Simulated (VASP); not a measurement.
# RbEuCl3 (Pm-3m) in VASP: single point with LDA+U

Aim: the single point of RbEuCl3 with LDA+U.

Everything below comes from runs of VASP 6.6.1. Logs are shortened: lines on timing, memory, paths and dates and some standing lists are left out, and cuts for length are marked.

## (1) The cell of the first run

The structure is cubic, space group Pm-3m (No. 221). Conventional cell: a = 5.656 Å, b = 5.656 Å, c = 5.656 Å, α = 90.00°, β = 90.00°, γ = 90.00°. Rb (site symmetry m-3m) has 12 Cl at 4.00 Å and 8 Eu at 4.90 Å within 5.2 Å. Within 3.7 Å of Eu (site symmetry m-3m) lie 6 Cl at 2.83 Å. Within 3.7 Å of Cl (site symmetry 4/mmm) lie 2 Eu at 2.83 Å.

## (2) Single point, LDA+U, collinear spin, ferromagnetic start

File INCAR:

```
PREC     = Accurate       # precision mode
ENCUT    = 600            # plane-wave cutoff, eV
EDIFF    = 1E-6           # SCF threshold, eV
ISMEAR   = -1             # smearing method
SIGMA    = 0.1            # smearing width, eV
LREAL    = False          # projectors in reciprocal space
LASPH    = True           # aspherical terms in the spheres
NELM     = 200            # most SCF steps
ALGO     = Normal         # electronic algorithm
ISIF     = 2              # what is computed and relaxed
LWAVE    = False          # write WAVECAR
LCHARG   = False          # write CHGCAR
ISPIN    = 2              # spin polarisation
MAGMOM   = 0 9.1 0 0 0    # initial moments
LORBIT   = 11             # projections on sites
LMAXMIX  = 6              # l up to which the mixer works
LDAU     = True           # DFT+U
LDAUTYPE = 2            
LDAUL    = -1 3 -1        # shell
LDAUU    = 0 7 0          # U, eV
LDAUJ    = 0 0 0        
LDAUPRINT= 1            
GGA      = CA             # functional
NBANDS   = 36             # bands
GGA_COMPAT= False
```

File KPOINTS:

```
Automatic mesh
0
Gamma
  4 4 4
```

File POSCAR:

```
RbEuCl3
1.0
    5.6558250000      0.0000000000      0.0000000000
    0.0000000000      5.6558250000      0.0000000000
    0.0000000000      0.0000000000      5.6558250000
Rb Eu Cl
1 1 3
Direct
    0.5000000000      0.5000000000      0.5000000000
    0.0000000000      0.0000000000      0.0000000000
    0.5000000000      0.0000000000      0.0000000000
    0.0000000000      0.0000000000      0.5000000000
    0.0000000000      0.5000000000      0.0000000000
```

Potentials or basis: VASP PAW PBE potentials, release 64 (Rb_sv, Eu, Cl).

Command:

```sh
$ cat potpaw_PBE.64/Rb_sv/POTCAR potpaw_PBE.64/Eu/POTCAR potpaw_PBE.64/Cl/POTCAR > POTCAR
$ mpirun -np 1 vasp_std > vasp.out
```

OUTCAR:

```text
PREC = Accurate
   ENCUT = 600
   EDIFF = 1E-6
   ISMEAR = -1
   LREAL = False
   LASPH = True
   NELM = 200
   ISIF = 2
   ISPIN = 2
   LORBIT = 11
   GGA = CA

 ion  position               nearest neighbor table
   1  0.500  0.500  0.500-   3 4.00   4 4.00   5 4.00   3 4.00   5 4.00   3 4.00   4 4.00   3 4.00
                             4 4.00   5 4.00   5 4.00   4 4.00
   2  0.000  0.000  0.000-   3 2.83   4 2.83   5 2.83   4 2.83   5 2.83   3 2.83
   3  0.500  0.000  0.000-   2 2.83   2 2.83   1 4.00   1 4.00   1 4.00   1 4.00
   4  0.000  0.000  0.500-   2 2.83   2 2.83   1 4.00   1 4.00   1 4.00   1 4.00
   5  0.000  0.500  0.000-   2 2.83   2 2.83   1 4.00   1 4.00   1 4.00   1 4.00

  LATTYP: Found a simple cubic cell.
 ALAT       =     5.6558250000

  Lattice vectors:

 A1 = (   5.6558250000,   0.0000000000,   0.0000000000)
 A2 = (   0.0000000000,   5.6558250000,   0.0000000000)
 A3 = (   0.0000000000,   0.0000000000,   5.6558250000)

Analysis of symmetry for initial positions (statically):
=====================================================================
 Subroutine PRICEL returns:
 Original cell was already a primitive cell.

 Routine SETGRP: Setting up the symmetry group for a
 simple cubic supercell.

 Subroutine GETGRP returns: Found 48 space group operations
 (whereof 48 operations were pure point group operations)
 out of a pool of 48 trial point group operations.

The static configuration has the point symmetry O_h .

Analysis of symmetry for dynamics (positions and initial velocities):
=====================================================================
 Subroutine PRICEL returns:
 Original cell was already a primitive cell.

 Routine SETGRP: Setting up the symmetry group for a
 simple cubic supercell.

 Subroutine GETGRP returns: Found 48 space group operations
 (whereof 48 operations were pure point group operations)
 out of a pool of 48 trial point group operations.

The dynamic configuration has the point symmetry O_h .

Analysis of structural, dynamic, and magnetic symmetry:
=====================================================================
 Subroutine PRICEL returns:
 Original cell was already a primitive cell.

 Routine SETGRP: Setting up the symmetry group for a
 simple cubic supercell.

 Subroutine GETGRP returns: Found 48 space group operations
 (whereof 48 operations were pure point group operations)
 out of a pool of 48 trial point group operations.

The overall configuration has the point symmetry O_h .

 Subroutine INISYM returns: Found 48 space group operations
 (whereof 48 operations are pure point group operations),
 and found     1 'primitive' translations

----------------------------------------------------------------------------------------

                                     Primitive cell

  volume of cell :     180.9205

[... 137 lines left out ...]
  0.0026 -0.0000  0.0013 -0.0000  0.0000  0.0000  0.0000
 -0.0000 -0.0000  0.0000 -0.0000 -0.0000 -0.0000  0.0000
  0.0013  0.0000  0.0019  0.0000 -0.0000 -0.0000 -0.0000
 -0.0000 -0.0000  0.0000  0.0036  0.0000  0.0000 -0.0000
  0.0000 -0.0000 -0.0000  0.0000  0.0019 -0.0000 -0.0013
  0.0000 -0.0000 -0.0000  0.0000 -0.0000  0.0009 -0.0000
  0.0000  0.0000 -0.0000 -0.0000 -0.0013 -0.0000  0.0026

 occupancies and eigenvectors

  o = -0.0000  v =  0.0000  0.0000  0.0000  0.0000  0.0000  0.0000  0.0000  0.0000 -1.0000  0.0000 -0.0000 -0.0000 -0.0000 -0.0000      0.0000  0.0000  0.0000  0.0000  0.0000  0.0000  0.0000  0.0000  0.0000  0.0000  0.0000  0.0000  0.0000  0.0000
  o =  0.0009  v =  0.0000  0.0000  0.0000  0.0000  0.0000  0.0000  0.0000 -0.0002  0.0000  0.0003 -0.0000  0.7906 -0.0000  0.6124      0.0000  0.0000  0.0000  0.0000  0.0000  0.0000  0.0000  0.0000  0.0000  0.0000  0.0000  0.0000  0.0000  0.0000
  o =  0.0009  v =  0.0000  0.0000  0.0000  0.0000  0.0000  0.0000  0.0000 -0.6124 -0.0000  0.7906 -0.0000 -0.0003  0.0001 -0.0002      0.0000  0.0000  0.0000  0.0000  0.0000  0.0000  0.0000  0.0000  0.0000  0.0000  0.0000  0.0000  0.0000  0.0000
  o =  0.0009  v =  0.0000  0.0000  0.0000  0.0000  0.0000  0.0000  0.0000 -0.0001  0.0000  0.0001  0.0000 -0.0000 -1.0000 -0.0000      0.0000  0.0000  0.0000  0.0000  0.0000  0.0000  0.0000  0.0000  0.0000  0.0000  0.0000  0.0000  0.0000  0.0000
  o =  0.0036  v =  0.0000  0.0000  0.0000  0.0000  0.0000  0.0000  0.0000 -0.0000 -0.0000 -0.0000 -0.0002 -0.6124  0.0000  0.7906      0.0000  0.0000  0.0000  0.0000  0.0000  0.0000  0.0000  0.0000  0.0000  0.0000  0.0000  0.0000  0.0000  0.0000
  o =  0.0036  v =  0.0000  0.0000  0.0000  0.0000  0.0000  0.0000  0.0000  0.7906 -0.0000  0.6124  0.0000 -0.0000 -0.0000  0.0000      0.0000  0.0000  0.0000  0.0000  0.0000  0.0000  0.0000  0.0000  0.0000  0.0000  0.0000  0.0000  0.0000  0.0000
  o =  0.0036  v =  0.0000  0.0000  0.0000  0.0000  0.0000  0.0000  0.0000  0.0000  0.0000 -0.0000 -1.0000  0.0001 -0.0000 -0.0001      0.0000  0.0000  0.0000  0.0000  0.0000  0.0000  0.0000  0.0000  0.0000  0.0000  0.0000  0.0000  0.0000  0.0000
  o =  0.9788  v =  0.0000  1.0000 -0.0000 -0.0000  0.0000 -0.0000  0.0000  0.0000  0.0000  0.0000  0.0000  0.0000  0.0000  0.0000      0.0000  0.0000  0.0000  0.0000  0.0000  0.0000  0.0000  0.0000  0.0000  0.0000  0.0000  0.0000  0.0000  0.0000
  o =  0.9799  v =  0.0000 -0.0000 -0.0000 -0.0000 -0.0555 -0.9975 -0.0430  0.0000  0.0000  0.0000  0.0000  0.0000  0.0000  0.0000      0.0000  0.0000  0.0000  0.0000  0.0000  0.0000  0.0000  0.0000  0.0000  0.0000  0.0000  0.0000  0.0000  0.0000
  o =  0.9799  v =  0.6124  0.0000 -0.7906 -0.0000  0.0000  0.0000  0.0000  0.0000  0.0000  0.0000  0.0000  0.0000  0.0000  0.0000      0.0000  0.0000  0.0000  0.0000  0.0000  0.0000  0.0000  0.0000  0.0000  0.0000  0.0000  0.0000  0.0000  0.0000
  o =  0.9799  v =  0.0000 -0.0000  0.0000 -0.0000  0.7886 -0.0702  0.6109  0.0000  0.0000  0.0000  0.0000  0.0000  0.0000  0.0000      0.0000  0.0000  0.0000  0.0000  0.0000  0.0000  0.0000  0.0000  0.0000  0.0000  0.0000  0.0000  0.0000  0.0000
  o =  0.9811  v =  0.0000  0.0000  0.0000  0.9988 -0.0299 -0.0000  0.0386  0.0000  0.0000  0.0000  0.0000  0.0000  0.0000  0.0000      0.0000  0.0000  0.0000  0.0000  0.0000  0.0000  0.0000  0.0000  0.0000  0.0000  0.0000  0.0000  0.0000  0.0000
  o =  0.9811  v = -0.7906  0.0000 -0.6124 -0.0000  0.0000  0.0000  0.0000  0.0000  0.0000  0.0000  0.0000  0.0000  0.0000  0.0000      0.0000  0.0000  0.0000  0.0000  0.0000  0.0000  0.0000  0.0000  0.0000  0.0000  0.0000  0.0000  0.0000  0.0000
  o =  0.9811  v =  0.0000  0.0000 -0.0000  0.0488  0.6116 -0.0000 -0.7896  0.0000  0.0000  0.0000  0.0000  0.0000  0.0000  0.0000      0.0000  0.0000  0.0000  0.0000  0.0000  0.0000  0.0000  0.0000  0.0000  0.0000  0.0000  0.0000  0.0000  0.0000

 number of electron      46.9999999 magnetization       6.9999881

 Free energy of the ion-electron system (eV)
  ---------------------------------------------------
  ext. energy  EPLUGINS =         0.00000000
  ---------------------------------------------------
  free energy    TOTEN  =       -29.35964527 eV

  energy without entropy =      -29.35963629  energy(sigma->0) =      -29.35964078

 E-fermi :   1.4330     XC(G=0):  -7.9154

 val. band max:        0.1477036207   @ k =   0.0000   0.0000   0.0000
 cond. band min:       2.3250942405   @ k =   0.0000   0.0000   0.0000
 fundamental gap:      2.1773906198
 Fermi energy:         1.4330094619

 spin component 1

 k-point     1 :       0.0000    0.0000    0.0000
  band No.  band energies     occupation
      1     -38.4674      1.00000
      2     -26.6631      1.00000
      3     -17.6980      1.00000
      4     -17.6980      1.00000
      5     -17.6980      1.00000
      6     -14.4038      1.00000
[... 369 lines left out ...]
     34       5.8046      0.00000
     35       7.4813      0.00000
 Fermi energy:         1.4330094619

 spin component 2

 k-point     1 :       0.0000    0.0000    0.0000
  band No.  band energies     occupation
      1     -35.6167      1.00000
      2     -26.6630      1.00000
      3     -15.6428      1.00000
      4     -15.6428      1.00000
      5     -15.6428      1.00000
      6     -14.3983      1.00000
[... 369 lines left out ...]
     34       8.9835      0.00000
     35       9.3460      0.00000
 [bands above 35 left out]

------------------------ aborting loop because EDIFF is reached ----------------------------------------

  FORCE on cell =-STRESS in cart. coord.  units (eV):
  Direction    XX          YY          ZZ          XY          YZ          ZX
  --------------------------------------------------------------------------------------
  -------------------------------------------------------------------------------------
  Total       -2.4057787     -2.4057787     -2.4057787     -0.0000000     -0.0000000     -0.0000000
  in kB      -21.3048446    -21.3048446    -21.3048446     -0.0000000     -0.0000000     -0.0000000
  external PRESSURE =     -21.3048446 kB  Pullay stress =       0.0000000 kB

 VOLUME and BASIS-vectors are now :
 -----------------------------------------------------------------------------
  energy-cutoff  :      600.00
  volume of cell :      180.92
      direct lattice vectors                 reciprocal lattice vectors
     5.655825000  0.000000000  0.000000000     0.176808865  0.000000000  0.000000000
     0.000000000  5.655825000  0.000000000     0.000000000  0.176808865  0.000000000
     0.000000000  0.000000000  5.655825000     0.000000000  0.000000000  0.176808865

 POSITION                                       TOTAL-FORCE (eV/Angst)
 -----------------------------------------------------------------------------------
      2.82791      2.82791      2.82791         0.000000      0.000000      0.000000
      0.00000      0.00000      0.00000         0.000000      0.000000      0.000000
      2.82791      0.00000      0.00000         0.000000      0.000000      0.000000
      0.00000      0.00000      2.82791         0.000000      0.000000      0.000000
      0.00000      2.82791      0.00000         0.000000      0.000000      0.000000
 -----------------------------------------------------------------------------------
    total drift:                               -0.000000     -0.000000      0.000000

  FREE ENERGIE OF THE ION-ELECTRON SYSTEM (eV)
  ---------------------------------------------------
  free  energy   TOTEN  =       -29.3596452655 eV

  energy  without entropy=      -29.3596362888  energy(sigma->0) =      -29.35964078

 total charge

# of ion       s       p       d       f       tot
--------------------------------------------------
    1        1.926   5.360   0.006   0.000   7.292
    2        2.019   5.736   0.227   6.867  14.849
    3        1.575   3.505   0.000   0.000   5.080
    4        1.575   3.505   0.000   0.000   5.080
    5        1.575   3.505   0.000   0.000   5.080
--------------------------------------------------
tot          8.670  21.611   0.233   6.867  37.380

 magnetization (x)

# of ion       s       p       d       f       tot
--------------------------------------------------
    1        0.000   0.000   0.000   0.000   0.000
    2       -0.011  -0.093   0.027   6.841   6.764
    3       -0.001  -0.014   0.000   0.000  -0.016
    4       -0.001  -0.014   0.000   0.000  -0.016
    5       -0.001  -0.014   0.000   0.000  -0.016
--------------------------------------------------
tot         -0.015  -0.136   0.027   6.841   6.717
```

Wall time 3.8 min (1 thread of AMD EPYC 7R43 (Zen 3), shared host); peak memory 0.33 GiB.

Results:

| Property | Result |
| --- | --- |
| Free energy | -29.3596 eV |
| Pressure | -2.1 GPa |
| Band gap on the k mesh | 2.18 eV |
| Net moment | 7.00 μB per cell |
| Site moments | Rb +0.00; Eu +6.76; Cl -0.02 μB |
| Valence electrons inside the program's atomic spheres | Rb 7.29; Eu 14.85; Cl 5.08 |

Eigenvalues of the final occupation matrices:
```
    site  spin  trace                         eigenvalues
site 2 f     1   6.86  0.98 0.98 0.98 0.98 0.98 0.98 0.98
site 2 f     2   0.01  0.00 0.00 0.00 0.00 0.00 0.00 0.00
```

Caveat: the PAW data sets were made with another functional, which shifts forces and pressure a little; spin-orbit coupling is left out, which moves the levels of the heavy elements; a cell with one magnetic atom can't hold antiferromagnetic order, which such compounds often take.
